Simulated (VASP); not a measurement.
# BaHCl (P4/nmm) in VASP: further runs

BaHCl is run at these levels: LDA; tasks: single point, relaxation of cell and atoms.

Everything below comes from runs of VASP 6.6.1. Logs are shortened: lines on timing, memory, paths and dates and some standing lists are left out, and cuts for length are marked.

## 1. The cell of the first run

The structure is tetragonal, space group P4/nmm (No. 129). Conventional cell: a = 4.287 Å, b = 4.287 Å, c = 6.957 Å, α = 90.00°, β = 90.00°, γ = 90.00°. Ba (site symmetry 4mm) has 4 H at 2.59 Å and 5 Cl at 3.12 to 3.17 Å within 3.4 Å. Within 3.4 Å of H (site symmetry -4m2) lie 4 Ba at 2.59 Å and 4 H at 3.03 Å and 4 Cl at 3.20 Å. Within 4.1 Å of Cl (site symmetry 4mm) lie 6 Ba at 3.12 to 3.84 Å and 4 H at 3.20 Å and 4 Cl at 3.75 Å.

## 2. Single point, LDA

INCAR

```
SYSTEM = BaHCl
PREC = Accurate ; ENCUT = 520
EDIFF = 1E-7 ; ISMEAR = 0
SIGMA = 0.02 ; LREAL = .FALSE.
LASPH = .TRUE. ; NELM = 60
ALGO = Normal ; ISIF = 2
LWAVE = .FALSE. ; LCHARG = .FALSE.
NBANDS = 27
```

KPOINTS

```
Automatic mesh
0
G
  4 4 4
  0 0 0
```

POSCAR

```
BaHCl
1.0
    4.2873482904      0.0000000000      0.0000000000
    0.0000000000      4.2873482904      0.0000000000
    0.0000000000      0.0000000000      6.9567423315
Ba H Cl
2 2 2
Direct
    0.0000000000      0.5000000000      0.2095305779
    0.5000000000      0.0000000000      0.7904694221
    0.0000000000      0.0000000000      0.0000000000
    0.5000000000      0.5000000000      0.0000000000
    0.0000000000      0.5000000000      0.6582533433
    0.5000000000      0.0000000000      0.3417466567
```

Potentials or basis: VASP PAW LDA potentials, release 64 (Ba_sv, H, Cl).

Run with:

```sh
cat potpaw_LDA.64/Ba_sv/POTCAR potpaw_LDA.64/H/POTCAR potpaw_LDA.64/Cl/POTCAR > POTCAR
mpirun -np 1 vasp_std > vasp.out
```

OUTCAR:

```text
SYSTEM = BaHCl
   PREC = Accurate
   ENCUT = 520
   EDIFF = 1E-7
   ISMEAR = 0
   LREAL = .FALSE.
   LASPH = .TRUE.
   NELM = 60
   ISIF = 2

 ion  position               nearest neighbor table
   1  0.000  0.500  0.210-   3 2.59   4 2.59   3 2.59   4 2.59   5 3.12   6 3.17   6 3.17   6 3.17
                             6 3.17   2 4.21   2 4.21   2 4.21   2 4.21
   2  0.500  0.000  0.790-   3 2.59   4 2.59   4 2.59   3 2.59   6 3.12   5 3.17   5 3.17   5 3.17
                             5 3.17   1 4.21   1 4.21   1 4.21   1 4.21
   3  0.000  0.000  0.000-   1 2.59   2 2.59   1 2.59   2 2.59
   4  0.500  0.500  0.000-   1 2.59   2 2.59   2 2.59   1 2.59
   5  0.000  0.500  0.658-   1 3.12   2 3.17   2 3.17   2 3.17   2 3.17
   6  0.500  0.000  0.342-   2 3.12   1 3.17   1 3.17   1 3.17   1 3.17

  LATTYP: Found a simple tetragonal cell.
 ALAT       =     4.2873482904
 C/A-ratio  =     1.6226212242

  Lattice vectors:

 A1 = (   4.2873482904,   0.0000000000,   0.0000000000)
 A2 = (   0.0000000000,   4.2873482904,   0.0000000000)
 A3 = (   0.0000000000,   0.0000000000,   6.9567423315)

Analysis of symmetry for initial positions (statically):
=====================================================================
 Subroutine PRICEL returns:
 Original cell was already a primitive cell.

 Routine SETGRP: Setting up the symmetry group for a
 simple tetragonal supercell.

 Subroutine GETGRP returns: Found 16 space group operations
 (whereof  8 operations were pure point group operations)
 out of a pool of 16 trial point group operations.

The static configuration has the point symmetry D_2d.
 The point group associated with its full space group is D_4h.

Analysis of symmetry for dynamics (positions and initial velocities):
=====================================================================
 Subroutine PRICEL returns:
 Original cell was already a primitive cell.

 Routine SETGRP: Setting up the symmetry group for a
 simple tetragonal supercell.

 Subroutine GETGRP returns: Found 16 space group operations
 (whereof  8 operations were pure point group operations)
 out of a pool of 16 trial point group operations.

The dynamic configuration has the point symmetry D_2d.
 The point group associated with its full space group is D_4h.

 Subroutine INISYM returns: Found 16 space group operations
 (whereof  8 operations are pure point group operations),
 and found     1 'primitive' translations

----------------------------------------------------------------------------------------

                                     Primitive cell

  volume of cell :     127.8744

  direct lattice vectors                    reciprocal lattice vectors
     4.287348290  0.000000000  0.000000000     0.233244405  0.000000000  0.000000000
     0.000000000  4.287348290  0.000000000     0.000000000  0.233244405  0.000000000
     0.000000000  0.000000000  6.956742332     0.000000000  0.000000000  0.143745442

  length of vectors
     4.287348290  4.287348290  6.956742332     0.233244405  0.233244405  0.143745442

  position of ions in fractional coordinates (direct lattice)
     0.000000000  0.500000000  0.209530578
     0.500000000  0.000000000  0.790469422
     0.000000000  0.000000000  0.000000000
     0.500000000  0.500000000  0.000000000
     0.000000000  0.500000000  0.658253343
     0.500000000  0.000000000  0.341746657

  ion indices of the primitive-cell ions
   primitive index   ion index
                 1           1
                 2           2
                 3           3
                 4           4
                 5           5
                 6           6

----------------------------------------------------------------------------------------

 KPOINTS: Automatic mesh

Automatic generation of k-mesh.
 Grid dimensions read from file:
 generate k-points for:    4    4    4

 Generating k-lattice:

  Cartesian coordinates                     Fractional coordinates (reciprocal lattice)
     0.058311101  0.000000000  0.000000000     0.250000000  0.000000000  0.000000000
     0.000000000  0.058311101  0.000000000     0.000000000  0.250000000  0.000000000
     0.000000000  0.000000000  0.035936360     0.000000000  0.000000000  0.250000000

  Length of vectors
     0.058311101  0.058311101  0.035936360

  Shift w.r.t. Gamma in fractional coordinates (k-lattice)
     0.000000000  0.000000000  0.000000000

 Subroutine IBZKPT returns following result:
 ===========================================

 Found     18 irreducible k-points:

 Following reciprocal coordinates:
            Coordinates               Weight
  0.000000  0.000000  0.000000      1.000000
  0.250000  0.000000  0.000000      4.000000
  0.500000  0.000000  0.000000      2.000000
  0.250000  0.250000  0.000000      4.000000
  0.500000  0.250000  0.000000      4.000000
  0.500000  0.500000  0.000000      1.000000
[... 10 lines left out ...]
  0.500000  0.250000  0.500000      4.000000
  0.500000  0.500000  0.500000      1.000000
   k-points           NKPTS =     18   k-points in BZ     NKDIM =     18   number of bands    NBANDS=     27
   number of dos      NEDOS =    301   number of ions     NIONS =      6
   total plane-waves  NPLWV =  55296
   dimension x,y,z NGX =    32 NGY =   32 NGZ =   54
   dimension x,y,z NGXF=    64 NGYF=   64 NGZF=  108
   ions per type =               2   2   2
   NGX,Y,Z   is equivalent  to a cutoff of  12.41, 12.41, 12.90 a.u.
   NGXF,Y,Z  is equivalent  to a cutoff of  24.82, 24.82, 25.81 a.u.
 SYSTEM =  BaHCl
   PREC   = accura    normal or accurate (medium, high low for compatibility)
   ISTART =      0    job   : 0-new  1-cont  2-samecut
   ICHARG =      2    charge: 1-file 2-atom 10-const
   ISPIN  =      1    spin polarized calculation?
   LNONCOLLINEAR =      F non collinear calculations
   LSORBIT =      F    spin-orbit coupling
   LASPH  =      T    aspherical Exc in radial PAW
   ENCUT  =  520.0 eV  38.22 Ry    6.18 a.u.   7.97  7.97 12.93*2*pi/ulx,y,z
   NELM   =     60;   NELMIN=  2; NELMDL= -5     # of ELM steps
   EDIFF  = 0.1E-06   stopping-criterion for ELM
   LREAL  =      F    real-space projection
   EDIFFG = 0.1E-05   stopping-criterion for IOM
   NSW    =      0    number of steps for IOM
   IBRION =     -1    ionic relax: 0-MD 1-quasi-New 2-CG
   NFREE  =      0    steps in history (QN), initial steepest desc. (CG)
   ISIF   =      2    stress and relaxation
   ISYM   =      2    0-nonsym 1-usesym 2-fastsym
   POTIM  = 0.5000    time-step for ionic-motion
   TEBEG  =    0.0;   TEEND  =   0.0 temperature during run
   PSTRESS=    0.0 pullay stress
   NELECT =      36.0000    total number of electrons
   NUPDOWN=      -1.0000    fix difference up-down
   EMIN   =  10.00;   EMAX   =-10.00  energy-range for DOS
   EFERMI =   0.00;   METHOD = LEGACY
   ISMEAR =     0;   SIGMA  =   0.02  broadening in eV -4-tet -1-fermi 0-gaus
   EFERMI_NEDOS =   21; number of points for ismear=-14 and -15
   IALGO  =     38    algorithm
   IMIX   =      4    mixing-type and parameters
     AMIX     =   0.40;   BMIX     =  1.00
     AMIX_MAG =   1.60;   BMIX_MAG =  1.00
  volume/ion in A,a.u.               =      21.31       143.82
  Fermi-wavevector in a.u.,A,eV,Ry     =   1.072954  2.027589 15.663445  1.151231
  Thomas-Fermi vector in A             =   2.208739
   LORBIT       =      0    0 simple, 1 ext, 2 COOP (PROOUT), +10 PAW based schemes
   GGA     = CA    functional components
   LHFCALC =     F    Hartree Fock is set to
   AEXX    =    0.0000 exact exchange contribution
   IVDW    =     0    specifies the selected vdW correction
   LEPSILON=     F    determine dielectric tensor
   LRPA    =     F    only Hartree local field effects (RPA)
 non-spin polarized calculation
 Gauss-broadening in eV      SIGMA  =   0.02
  energy-cutoff  :      520.00
  volume of cell :      127.87
 maximum number of plane-waves:      3480
 NGX is ok and might be reduce to    32
   NGX = 15   NGY = 15   NGZ = 25

 number of electron      35.9999993 magnetization

 Free energy of the ion-electron system (eV)
  ---------------------------------------------------
  ext. energy  EPLUGINS =         0.00000000
  ---------------------------------------------------
  free energy    TOTEN  =       -25.79148959 eV

  energy without entropy =      -25.79148959  energy(sigma->0) =      -25.79148959

 E-fermi :   1.5161     XC(G=0):  -9.4231

 val. band max:        1.3855757834   @ k =   0.0000   0.0000   0.5000
 cond. band min:       4.1037961868   @ k =   0.0000   0.0000   0.5000
 fundamental gap:      2.7182204034
 Fermi energy:         1.5160639481

 k-point     1 :       0.0000    0.0000    0.0000
  band No.  band energies     occupation
      1     -24.3926      2.00000
      2     -24.3109      2.00000
      3     -13.1991      2.00000
      4     -12.8225      2.00000
      5      -9.8801      2.00000
      6      -9.6308      2.00000
[... 19 lines left out ...]
     26       7.9003      0.00000
     27       8.0327      0.00000

 k-point     2 :       0.2500    0.0000    0.0000
  band No.  band energies     occupation
      1     -24.3643      2.00000
      2     -24.3062      2.00000
      3     -13.2121      2.00000
      4     -12.9697      2.00000
      5     -10.0384      2.00000
      6      -9.6871      2.00000
[... 19 lines left out ...]
     26       7.9759      0.00000
     27       8.0598      0.00000

 k-point     3 :       0.5000    0.0000    0.0000
  band No.  band energies     occupation
      1     -24.3186      2.00000
      2     -24.3186      2.00000
      3     -13.1740      2.00000
      4     -13.1740      2.00000
      5      -9.9501      2.00000
      6      -9.9501      2.00000
[... 19 lines left out ...]
     26       8.6816      0.00000
     27       9.1722      0.00000

 k-point     4 :       0.2500    0.2500    0.0000
  band No.  band energies     occupation
      1     -24.3404      2.00000
      2     -24.2991      2.00000
      3     -13.1627      2.00000
      4     -12.9832      2.00000
      5      -9.9969      2.00000
      6      -9.9240      2.00000
[... 19 lines left out ...]
     26       8.4955      0.00000
     27       8.7647      0.00000

 k-point     5 :       0.5000    0.2500    0.0000
  band No.  band energies     occupation
      1     -24.3042      2.00000
      2     -24.3042      2.00000
      3     -13.0619      2.00000
      4     -13.0619      2.00000
      5      -9.9919      2.00000
      6      -9.9919      2.00000
[... 19 lines left out ...]
     26       8.5767      0.00000
     27       9.0483      0.00000

 k-point     6 :       0.5000    0.5000    0.0000
  band No.  band energies     occupation
      1     -24.2898      2.00000
      2     -24.2898      2.00000
      3     -12.9360      2.00000
      4     -12.9360      2.00000
      5     -10.1913      2.00000
      6     -10.1913      2.00000
[... 264 lines left out ...]
      1     -24.3183      2.00000
      2     -24.3183      2.00000
      3     -13.2125      2.00000
      4     -13.2125      2.00000
      5      -9.6009      2.00000
      6      -9.6009      2.00000
[... 19 lines left out ...]
     26       8.0611      0.00000
     27       8.8048      0.00000

 k-point    16 :       0.2500    0.2500    0.5000
  band No.  band energies     occupation
      1     -24.3335      2.00000
      2     -24.3058      2.00000
      3     -13.2084      2.00000
      4     -13.0023      2.00000
      5      -9.8683      2.00000
      6      -9.7805      2.00000
[... 19 lines left out ...]
     26       7.5280      0.00000
     27       8.5800      0.00000

 k-point    17 :       0.5000    0.2500    0.5000
  band No.  band energies     occupation
      1     -24.3040      2.00000
      2     -24.3040      2.00000
      3     -13.0967      2.00000
      4     -13.0967      2.00000
      5      -9.8522      2.00000
      6      -9.8522      2.00000
[... 19 lines left out ...]
     26       8.6987      0.00000
     27       9.1176      0.00000

 k-point    18 :       0.5000    0.5000    0.5000
  band No.  band energies     occupation
      1     -24.2896      2.00000
      2     -24.2896      2.00000
      3     -12.9664      2.00000
      4     -12.9664      2.00000
      5     -10.1252      2.00000
      6     -10.1252      2.00000
[... 19 lines left out ...]
     26       9.4409      0.00000
     27       9.4538      0.00000

------------------------ aborting loop because EDIFF is reached ----------------------------------------

  FORCE on cell =-STRESS in cart. coord.  units (eV):
  Direction    XX          YY          ZZ          XY          YZ          ZX
  --------------------------------------------------------------------------------------
  -------------------------------------------------------------------------------------
  Total        0.5786907      0.5786907      0.5710368      0.0000000      0.0000000      0.0000000
  in kB        7.2505942      7.2505942      7.1546972      0.0000000      0.0000000      0.0000000
  external PRESSURE =       7.2186286 kB  Pullay stress =       0.0000000 kB

 VOLUME and BASIS-vectors are now :
 -----------------------------------------------------------------------------
  energy-cutoff  :      520.00
  volume of cell :      127.87
      direct lattice vectors                 reciprocal lattice vectors
     4.287348290  0.000000000  0.000000000     0.233244405  0.000000000  0.000000000
     0.000000000  4.287348290  0.000000000     0.000000000  0.233244405  0.000000000
     0.000000000  0.000000000  6.956742332     0.000000000  0.000000000  0.143745442

 POSITION                                       TOTAL-FORCE (eV/Angst)
 -----------------------------------------------------------------------------------
      0.00000      2.14367      1.45765         0.000000      0.000000      0.011967
      2.14367      0.00000      5.49909        -0.000000      0.000000     -0.011967
      0.00000      0.00000      0.00000        -0.000000     -0.000000     -0.000000
      2.14367      2.14367      0.00000        -0.000000      0.000000     -0.000000
      0.00000      2.14367      4.57930        -0.000000      0.000000     -0.013297
      2.14367      0.00000      2.37744         0.000000      0.000000      0.013297
 -----------------------------------------------------------------------------------
    total drift:                                0.000000      0.000000     -0.000000

  FREE ENERGIE OF THE ION-ELECTRON SYSTEM (eV)
  ---------------------------------------------------
  free  energy   TOTEN  =       -25.7914895917 eV

  energy  without entropy=      -25.7914895917  energy(sigma->0) =      -25.79148959
```

It took 66 s on 1 thread of AMD EPYC 9R45 (Zen 5), shared host; peak memory 0.18 GiB.

What came out:

```yaml
Free_energy: -25.7915 eV
Pressure: 0.7 GPa
Largest_force: 0.013 eV/Å
Band_gap_on_the_k_mesh: 2.72 eV
```

Forces in eV/Å, atoms in the order of the input:
```
Ba   0.000  0.000  0.012
Ba   0.000  0.000 -0.012
H    0.000  0.000  0.000
H    0.000  0.000  0.000
Cl   0.000  0.000 -0.013
Cl   0.000  0.000  0.013
```

Levels at points of the mesh, in eV from the valence-band top:
| k point | band 15 | band 16 | band 17 | band 18 | band 19 | band 20 | band 21 | band 22 |
| --- | --- | --- | --- | --- | --- | --- | --- | --- |
| (0.00, 0.00, 0.00) | -2.14 | -2.14 | -1.01 | -0.84 | 3.36 | 4.22 | 4.61 | 4.61 |
| (0.50, 0.00, 0.00) | -2.48 | -2.48 | -0.49 | -0.49 | 4.50 | 4.50 | 4.82 | 4.82 |
| (0.50, 0.50, 0.00) | -2.22 | -2.22 | -0.53 | -0.53 | 4.06 | 4.06 | 6.87 | 6.87 |
| (0.00, 0.00, 0.50) | -2.10 | -2.10 | -0.79 | 0.00 | 2.72 | 4.10 | 4.94 | 4.94 |
| (0.50, 0.00, 0.50) | -2.62 | -2.62 | -0.25 | -0.25 | 4.70 | 4.70 | 5.54 | 5.54 |
| (0.50, 0.50, 0.50) | -2.19 | -2.19 | -0.54 | -0.54 | 5.23 | 5.23 | 5.87 | 5.87 |

Caveat: spin-orbit coupling is left out, which moves the levels of the heavy elements.

## 3. Relaxation of cell and atoms, LDA

This run uses another cell than the first one, of 23.32 Å³/atom.

INCAR

```
ALGO = Normal
EDIFF = 1E-6
EDIFFG = -0.005
ENCUT = 600
GGA = CA
IBRION = 2
ISIF = 3
ISMEAR = 0
LASPH = T
LCHARG = F
LREAL = F
LWAVE = F
NELM = 80
NSW = 80
PREC = Accurate
SIGMA = 0.02
```

KPOINTS

```
k-points
0
Gamma
  4 4 4
```

POSCAR

```
BaHCl
1.0
    4.4080000000      0.0000000000      0.0000000000
    0.0000000000      4.4080000000      0.0000000000
    0.0000000000      0.0000000000      7.2020000000
Ba H Cl
2 2 2
Direct
    0.0000000000      0.5000000000      0.2150000000
    0.5000000000      0.0000000000      0.7850000000
    0.0000000000      0.0000000000      0.0000000000
    0.5000000000      0.5000000000      0.0000000000
    0.0000000000      0.5000000000      0.6500000000
    0.5000000000      0.0000000000      0.3500000000
```

Potentials or basis: VASP PAW LDA potentials, release 64 (Ba_sv, H, Cl).

Run with:

```sh
cat potpaw_LDA.64/Ba_sv/POTCAR potpaw_LDA.64/H/POTCAR potpaw_LDA.64/Cl/POTCAR > POTCAR
mpirun -np 1 vasp_std > vasp.out
```

It took 9.1 min on 1 thread of AMD EPYC 9R45 (Zen 5), shared host; peak memory 0.24 GiB.

The run converged. Its results:

```
Free energy                           : -25.7990 eV
Relaxed volume                        : 21.70 Å³/atom
Relaxed cell                          : a = 4.304 Å, b = 4.304 Å, c = 7.029 Å, α = 90.00°, β = 90.00°, γ = 90.00°
Space group after relaxing (to 0.1 Å) : P4/nmm (No. 129)
Energy gained by relaxing             : 16.3 meV/atom
Ionic steps                           : 20
Pressure after relaxing               : 0.0 GPa
Largest force after relaxing          : 0.004 eV/Å
Band gap on the k mesh                : 2.79 eV
```

Forces in eV/Å, atoms in the order of the input:
```
Ba   0.000  0.000 -0.004
Ba   0.000  0.000  0.004
H    0.000  0.000  0.000
H    0.000  0.000  0.000
Cl   0.000  0.000  0.001
Cl   0.000  0.000 -0.001
```

Step by step:
```csv
step,energy change (eV),largest force (eV/Å),pressure (GPa),volume (Å³)
1,0.0000,0.2193,-2.60,139.94
2,-0.0853,0.1558,-0.64,132.42
3,-0.0910,0.1341,0.07,130.17
4,-0.0910,0.1320,0.14,129.98
5,-0.0939,0.0839,0.10,130.07
6,-0.0956,0.0457,0.06,130.20
7,-0.0956,0.0425,0.06,130.22
8,-0.0962,0.0364,-0.02,130.43
9,-0.0967,0.0195,-0.24,130.99
10,-0.0969,0.0158,-0.21,130.89
11,-0.0974,0.0161,-0.13,130.59
12,-0.0970,0.0333,0.03,129.99
13,-0.0975,0.0204,-0.09,130.42
14,-0.0976,0.0144,-0.04,130.29
15,-0.0976,0.0070,0.01,130.15
16,-0.0976,0.0065,0.00,130.14
17,-0.0976,0.0062,0.01,130.13
18,-0.0976,0.0068,0.03,130.13
19,-0.0976,0.0052,0.00,130.19
20,-0.0976,0.0041,-0.01,130.22
```

Final structure:
```cif
data_structure
_symmetry_space_group_name_H-M 'P 1'
_symmetry_Int_Tables_number 1
_cell_length_a 4.3041
_cell_length_b 4.3041
_cell_length_c 7.0290
_cell_angle_alpha 90.000
_cell_angle_beta 90.000
_cell_angle_gamma 90.000
_cell_volume 130.22
loop_
_atom_site_label
_atom_site_type_symbol
_atom_site_fract_x
_atom_site_fract_y
_atom_site_fract_z
_atom_site_occupancy
Ba1 Ba 0.00000 0.50000 0.21012 1
Ba2 Ba 0.50000 0.00000 0.78988 1
H1 H 0.00000 0.00000 0.00000 1
H2 H 0.50000 0.50000 0.00000 1
Cl1 Cl 0.00000 0.50000 0.65656 1
Cl2 Cl 0.50000 0.00000 0.34344 1
```

Levels at points of the mesh, in eV from the valence-band top:
```
           k point  band 15  band 16  band 17  band 18  band 19  band 20  band 21  band 22
(0.00, 0.00, 0.00)    -2.06    -2.06    -0.99    -0.71     3.41     4.22     4.68     4.68
(0.50, 0.00, 0.00)    -2.41    -2.41    -0.45    -0.45     4.52     4.52     4.87     4.87
(0.50, 0.50, 0.00)    -2.15    -2.15    -0.48    -0.48     4.05     4.05     6.91     6.91
(0.00, 0.00, 0.50)    -2.03    -2.03    -0.67     0.00     2.79     4.09     4.99     4.99
(0.50, 0.00, 0.50)    -2.52    -2.52    -0.22    -0.22     4.70     4.70     5.57     5.57
(0.50, 0.50, 0.50)    -2.13    -2.13    -0.48    -0.48     5.19     5.19     5.91     5.91
```

Caveat: spin-orbit coupling is left out, which moves the levels of the heavy elements. LDA usually gives volumes a few per cent too small.
